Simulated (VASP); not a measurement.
# BaZnAsF (P4/nmm) in VASP: single point with PBEsol+D3(BJ)

Aim: the single point of BaZnAsF with PBEsol+D3(BJ).

Program: VASP 6.6.1. These are calculated values, not measurements. Logs are shortened: lines on timing, memory, paths and dates and some standing lists are left out, and cuts for length are marked.

### Step 1. The cell of the first run

The structure is tetragonal, space group P4/nmm (No. 129). The conventional cell has a = 4.144 Å, b = 4.144 Å, c = 9.247 Å, α = 90.00°, β = 90.00°, γ = 90.00°. Within 3.4 Å of Ba (site symmetry 4mm) lie 4 F at 2.58 Å and 4 As at 3.34 Å. Within 3.4 Å of Zn (site symmetry -4m2) lie 4 As at 2.55 Å and 4 Zn at 2.93 Å. As (site symmetry 4mm) has 4 Zn at 2.55 Å and 4 Ba at 3.34 Å within 3.4 Å. Within 3.4 Å of F (site symmetry -4m2) lie 4 Ba at 2.58 Å and 4 F at 2.93 Å.

### Step 2. Single point, PBEsol+D3(BJ)

INCAR

```
SYSTEM = BaZnAsF
PREC = Accurate
ENCUT = 520
EDIFF = 1E-7
ISMEAR = 0
SIGMA = 0.01
LREAL = .FALSE.
LASPH = .TRUE.
NELM = 100
ALGO = Normal
ISIF = 2
LWAVE = .FALSE.
LCHARG = .TRUE.
GGA = PS
IVDW = 12
LELF = .TRUE.
LVHAR = .TRUE.
NBANDS = 44
```

KPOINTS

```
regular mesh
0
G
  8 8 4
  0 0 0
```

POSCAR

```
BaZnAsF
1.0
    4.1442560494      0.0000000000      0.0000000000
    0.0000000000      4.1442560494      0.0000000000
    0.0000000000      0.0000000000      9.2465314983
Ba Zn As F
2 2 2 2
Direct
    0.0000000000      0.5000000000      0.8337561859
    0.5000000000      0.0000000000      0.1662438141
    0.5000000000      0.5000000000      0.5000000000
    0.0000000000      0.0000000000      0.5000000000
    0.0000000000      0.5000000000      0.3400362194
    0.5000000000      0.0000000000      0.6599637806
    0.5000000000      0.5000000000      0.0000000000
    0.0000000000      0.0000000000      0.0000000000
```

Potentials or basis: VASP PAW PBE potentials, release 64 (Ba_sv, Zn, As, F).

Launch:

```bash
cat potpaw_PBE.64/Ba_sv/POTCAR potpaw_PBE.64/Zn/POTCAR potpaw_PBE.64/As/POTCAR potpaw_PBE.64/F/POTCAR > POTCAR
mpirun -np 1 vasp_std > vasp.out
```

OUTCAR:

```text
SYSTEM = BaZnAsF
   PREC = Accurate
   ENCUT = 520
   EDIFF = 1E-7
   ISMEAR = 0
   LREAL = .FALSE.
   LASPH = .TRUE.
   NELM = 100
   ISIF = 2
   GGA = PS
   IVDW = 12
 IVDW          = 12

 ion  position               nearest neighbor table
   1  0.000  0.500  0.834-   7 2.58   8 2.58   8 2.58   7 2.58   6 3.34   6 3.34   6 3.34   6 3.34
                             3 3.72   4 3.72   4 3.72   3 3.72   2 4.25   2 4.25   2 4.25   2 4.25
   2  0.500  0.000  0.166-   7 2.58   8 2.58   7 2.58   8 2.58   5 3.34   5 3.34   5 3.34   5 3.34
                             4 3.72   3 3.72   4 3.72   3 3.72   1 4.25   1 4.25   1 4.25   1 4.25
   3  0.500  0.500  0.500-   5 2.55   6 2.55   6 2.55   5 2.55   4 2.93   4 2.93   4 2.93   4 2.93
                             1 3.72   2 3.72   2 3.72   1 3.72
   4  0.000  0.000  0.500-   5 2.55   6 2.55   5 2.55   6 2.55   3 2.93   3 2.93   3 2.93   3 2.93
                             2 3.72   1 3.72   2 3.72   1 3.72
   5  0.000  0.500  0.340-   3 2.55   4 2.55   4 2.55   3 2.55   2 3.34   2 3.34   2 3.34   2 3.34

   6  0.500  0.000  0.660-   3 2.55   4 2.55   3 2.55   4 2.55   1 3.34   1 3.34   1 3.34   1 3.34

   7  0.500  0.500  0.000-   1 2.58   2 2.58   2 2.58   1 2.58
   8  0.000  0.000  0.000-   1 2.58   2 2.58   1 2.58   2 2.58

  LATTYP: Found a simple tetragonal cell.
 ALAT       =     4.1442560494
 C/A-ratio  =     2.2311680041

  Lattice vectors:

 A1 = (   4.1442560494,   0.0000000000,   0.0000000000)
 A2 = (   0.0000000000,   4.1442560494,   0.0000000000)
 A3 = (   0.0000000000,   0.0000000000,   9.2465314983)

Analysis of symmetry for initial positions (statically):
=====================================================================
 Subroutine PRICEL returns:
 Original cell was already a primitive cell.

 Routine SETGRP: Setting up the symmetry group for a
 simple tetragonal supercell.

 Subroutine GETGRP returns: Found 16 space group operations
 (whereof  8 operations were pure point group operations)
 out of a pool of 16 trial point group operations.

The static configuration has the point symmetry D_2d.
 The point group associated with its full space group is D_4h.

Analysis of symmetry for dynamics (positions and initial velocities):
=====================================================================
 Subroutine PRICEL returns:
 Original cell was already a primitive cell.

 Routine SETGRP: Setting up the symmetry group for a
 simple tetragonal supercell.

 Subroutine GETGRP returns: Found 16 space group operations
 (whereof  8 operations were pure point group operations)
 out of a pool of 16 trial point group operations.

The dynamic configuration has the point symmetry D_2d.
 The point group associated with its full space group is D_4h.

 Subroutine INISYM returns: Found 16 space group operations
 (whereof  8 operations are pure point group operations),
 and found     1 'primitive' translations

----------------------------------------------------------------------------------------

                                     Primitive cell

  volume of cell :     158.8079

  direct lattice vectors                    reciprocal lattice vectors
     4.144256049  0.000000000  0.000000000     0.241297832  0.000000000  0.000000000
     0.000000000  4.144256049  0.000000000     0.000000000  0.241297832  0.000000000
     0.000000000  0.000000000  9.246531498     0.000000000  0.000000000  0.108148661

  length of vectors
     4.144256049  4.144256049  9.246531498     0.241297832  0.241297832  0.108148661

  position of ions in fractional coordinates (direct lattice)
     0.000000000  0.500000000  0.833756186
     0.500000000  0.000000000  0.166243814
     0.500000000  0.500000000  0.500000000
     0.000000000  0.000000000  0.500000000
     0.000000000  0.500000000  0.340036219
     0.500000000  0.000000000  0.659963781
     0.500000000  0.500000000  0.000000000
     0.000000000  0.000000000  0.000000000

  ion indices of the primitive-cell ions
   primitive index   ion index
                 1           1
                 2           2
                 3           3
                 4           4
                 5           5
                 6           6
                 7           7
                 8           8

----------------------------------------------------------------------------------------

 KPOINTS: regular mesh

Automatic generation of k-mesh.
 Grid dimensions read from file:
 generate k-points for:    8    8    4

 Generating k-lattice:

  Cartesian coordinates                     Fractional coordinates (reciprocal lattice)
     0.030162229  0.000000000  0.000000000     0.125000000  0.000000000  0.000000000
     0.000000000  0.030162229  0.000000000     0.000000000  0.125000000  0.000000000
     0.000000000  0.000000000  0.027037165     0.000000000  0.000000000  0.250000000

  Length of vectors
     0.030162229  0.030162229  0.027037165

  Shift w.r.t. Gamma in fractional coordinates (k-lattice)
     0.000000000  0.000000000  0.000000000

 Subroutine IBZKPT returns following result:
 ===========================================

 Found     45 irreducible k-points:

 Following reciprocal coordinates:
            Coordinates               Weight
  0.000000  0.000000  0.000000      1.000000
  0.125000  0.000000  0.000000      4.000000
  0.250000  0.000000  0.000000      4.000000
  0.375000  0.000000  0.000000      4.000000
  0.500000  0.000000  0.000000      2.000000
  0.125000  0.125000  0.000000      4.000000
[... 16 lines left out ...]
  0.375000  0.125000  0.250000     16.000000
  0.500000  0.125000  0.250000      8.000000
 [... further k-points ...]
   k-points           NKPTS =     45   k-points in BZ     NKDIM =     45   number of bands    NBANDS=     44
   number of dos      NEDOS =    301   number of ions     NIONS =      8
   total plane-waves  NPLWV =  71680
   dimension x,y,z NGX =    32 NGY =   32 NGZ =   70
   dimension x,y,z NGXF=    64 NGYF=   64 NGZF=  140
   ions per type =               2   2   2   2
   NGX,Y,Z   is equivalent  to a cutoff of  12.84, 12.84, 12.59 a.u.
   NGXF,Y,Z  is equivalent  to a cutoff of  25.67, 25.67, 25.17 a.u.
 SYSTEM =  BaZnAsF
   PREC   = accura    normal or accurate (medium, high low for compatibility)
   ISTART =      0    job   : 0-new  1-cont  2-samecut
   ICHARG =      2    charge: 1-file 2-atom 10-const
   ISPIN  =      1    spin polarized calculation?
   LNONCOLLINEAR =      F non collinear calculations
   LSORBIT =      F    spin-orbit coupling
   LASPH  =      T    aspherical Exc in radial PAW
   ENCUT  =  520.0 eV  38.22 Ry    6.18 a.u.   7.71  7.71 17.19*2*pi/ulx,y,z
   NELM   =    100;   NELMIN=  2; NELMDL= -5     # of ELM steps
   EDIFF  = 0.1E-06   stopping-criterion for ELM
   LREAL  =      F    real-space projection
   EDIFFG = 0.1E-05   stopping-criterion for IOM
   NSW    =      0    number of steps for IOM
   IBRION =     -1    ionic relax: 0-MD 1-quasi-New 2-CG
   NFREE  =      0    steps in history (QN), initial steepest desc. (CG)
   ISIF   =      2    stress and relaxation
   ISYM   =      2    0-nonsym 1-usesym 2-fastsym
   POTIM  = 0.5000    time-step for ionic-motion
   TEBEG  =    0.0;   TEEND  =   0.0 temperature during run
   PSTRESS=    0.0 pullay stress
   NELECT =      68.0000    total number of electrons
   NUPDOWN=      -1.0000    fix difference up-down
   EMIN   =  10.00;   EMAX   =-10.00  energy-range for DOS
   EFERMI =   0.00;   METHOD = LEGACY
   ISMEAR =     0;   SIGMA  =   0.01  broadening in eV -4-tet -1-fermi 0-gaus
   EFERMI_NEDOS =   21; number of points for ismear=-14 and -15
   IALGO  =     38    algorithm
   IMIX   =      4    mixing-type and parameters
     AMIX     =   0.40;   BMIX     =  1.00
     AMIX_MAG =   1.60;   BMIX_MAG =  1.00
  volume/ion in A,a.u.               =      19.85       133.96
  Fermi-wavevector in a.u.,A,eV,Ry     =   1.233920  2.331771 20.715679  1.522559
  Thomas-Fermi vector in A             =   2.368631
   LORBIT       =      0    0 simple, 1 ext, 2 COOP (PROOUT), +10 PAW based schemes
   GGA     = PS    functional components
   LHFCALC =     F    Hartree Fock is set to
   AEXX    =    0.0000 exact exchange contribution
   IVDW    =    12    specifies the selected vdW correction
   LEPSILON=     F    determine dielectric tensor
   LRPA    =     F    only Hartree local field effects (RPA)
 non-spin polarized calculation
 Gauss-broadening in eV      SIGMA  =   0.01
  energy-cutoff  :      520.00
  volume of cell :      158.81
 maximum number of plane-waves:      4306
 NGX is ok and might be reduce to    32
   NGX = 15   NGY = 15   NGZ = 35

 number of electron      67.9999961 magnetization

 Free energy of the ion-electron system (eV)
  ---------------------------------------------------
  ext. energy  EPLUGINS =         0.00000000
  ---------------------------------------------------
  free energy    TOTEN  =       -36.51483533 eV

  energy without entropy =      -36.51483533  energy(sigma->0) =      -36.51483533

 E-fermi :   3.5746     XC(G=0): -10.2091

 val. band max:        3.4481321887   @ k =   0.0000   0.0000   0.0000
 cond. band min:       3.6531664855   @ k =   0.0000   0.0000   0.0000
 fundamental gap:      0.2050342968
 Fermi energy:         3.5745777493

 k-point     1 :       0.0000    0.0000    0.0000
  band No.  band energies     occupation
      1     -24.0025      2.00000
      2     -23.7243      2.00000
      3     -20.1936      2.00000
      4     -20.1288      2.00000
      5      -9.3432      2.00000
      6      -9.2013      2.00000
[... 36 lines left out ...]
     43       8.6651      0.00000
     44       8.6651      0.00000

 k-point     2 :       0.1250    0.0000    0.0000
  band No.  band energies     occupation
      1     -23.9794      2.00000
      2     -23.7207      2.00000
      3     -20.2057      2.00000
      4     -20.1483      2.00000
      5      -9.3881      2.00000
      6      -9.3307      2.00000
[... 1026 lines left out ...]
 k-point    24 :       0.5000    0.1250    0.2500
  band No.  band energies     occupation
      1     -23.7557      2.00000
      2     -23.7557      2.00000
      3     -20.2887      2.00000
      4     -20.2887      2.00000
      5      -9.4960      2.00000
      6      -9.4960      2.00000
[... 36 lines left out ...]
     43       9.1878      0.00000
     44       9.1878      0.00000

 [... further k-points ...]

------------------------ aborting loop because EDIFF is reached ----------------------------------------

 Edisp (eV)   -2.42021

 E8    (eV) :    -1.6951

  FORCE on cell =-STRESS in cart. coord.  units (eV):
  Direction    XX          YY          ZZ          XY          YZ          ZX
  --------------------------------------------------------------------------------------
  -------------------------------------------------------------------------------------
  Total       1.14419     1.14419     1.15141     0.00000     0.00000     0.00000
  in kB      11.54353    11.54353    11.61636     0.00000     0.00000     0.00000
  external pressure =       11.57 kB  Pullay stress =        0.00 kB

 VOLUME and BASIS-vectors are now :
 -----------------------------------------------------------------------------
  energy-cutoff  :      520.00
  volume of cell :      158.81
      direct lattice vectors                 reciprocal lattice vectors
     4.144256049  0.000000000  0.000000000     0.241297832  0.000000000  0.000000000
     0.000000000  4.144256049  0.000000000     0.000000000  0.241297832  0.000000000
     0.000000000  0.000000000  9.246531498     0.000000000  0.000000000  0.108148661

 POSITION                                       TOTAL-FORCE (eV/Angst)
 -----------------------------------------------------------------------------------
      0.00000      2.07213      7.70935         0.000000     -0.000000     -0.155843
      2.07213      0.00000      1.53718         0.000000      0.000000      0.155843
      2.07213      2.07213      4.62327         0.000000      0.000000      0.000000
      0.00000      0.00000      4.62327         0.000000     -0.000000      0.000000
      0.00000      2.07213      3.14416         0.000000      0.000000      0.010312
      2.07213      0.00000      6.10238         0.000000     -0.000000     -0.010312
      2.07213      2.07213      0.00000         0.000000     -0.000000      0.000000
      0.00000      0.00000      0.00000         0.000000      0.000000      0.000000
 -----------------------------------------------------------------------------------
    total drift:                                0.000000      0.000000     -0.000000

  FREE ENERGIE OF THE ION-ELECTRON SYSTEM (eV)
  ---------------------------------------------------
  free  energy   TOTEN  =       -38.9350413003 eV

  energy  without entropy=      -38.9350413003  energy(sigma->0) =      -38.93504130
```

Wall time 3.9 min (1 thread of Intel Xeon Platinum 8375C at 2.90GHz (Ice Lake), shared host); peak memory 0.46 GiB.

Results:

| Property | Result |
| --- | --- |
| Free energy | -38.9350 eV |
| Pressure | 1.2 GPa |
| Largest force | 0.156 eV/Å |
| Band gap on the k mesh | 0.21 eV |
| Dispersion energy per atom | -0.303 eV |

Forces in eV/Å, atoms in the order of the input:
```
Ba   0.000  0.000 -0.156
Ba   0.000  0.000  0.156
Zn   0.000  0.000  0.000
Zn   0.000  0.000  0.000
As   0.000  0.000  0.010
As   0.000  0.000 -0.010
F    0.000  0.000  0.000
F    0.000  0.000  0.000
```

Levels at points of the mesh, in eV from the valence-band top:
```
           k point  band 32  band 33  band 34  band 35  band 36  band 37
(0.00, 0.00, 0.00)    -0.76     0.00     0.00     0.21     1.48     2.16
(0.50, 0.00, 0.00)    -1.25    -1.03    -1.03     1.91     1.91     2.68
(0.50, 0.50, 0.00)    -2.79    -2.62    -2.62     2.27     2.27     3.00
(0.00, 0.00, 0.50)    -1.07    -0.01    -0.01     0.36     1.57     1.57
(0.50, 0.00, 0.50)    -1.21    -1.01    -1.01     2.01     2.01     2.69
(0.50, 0.50, 0.50)    -2.70    -2.69    -2.69     2.48     2.48     3.08
```

Caveat: semilocal functionals underestimate gaps, and a narrow one can read as zero; the PAW data sets were made with another functional, which shifts forces and pressure a little; spin-orbit coupling is left out, which moves the levels of the heavy elements. A k mesh can miss the band edges.
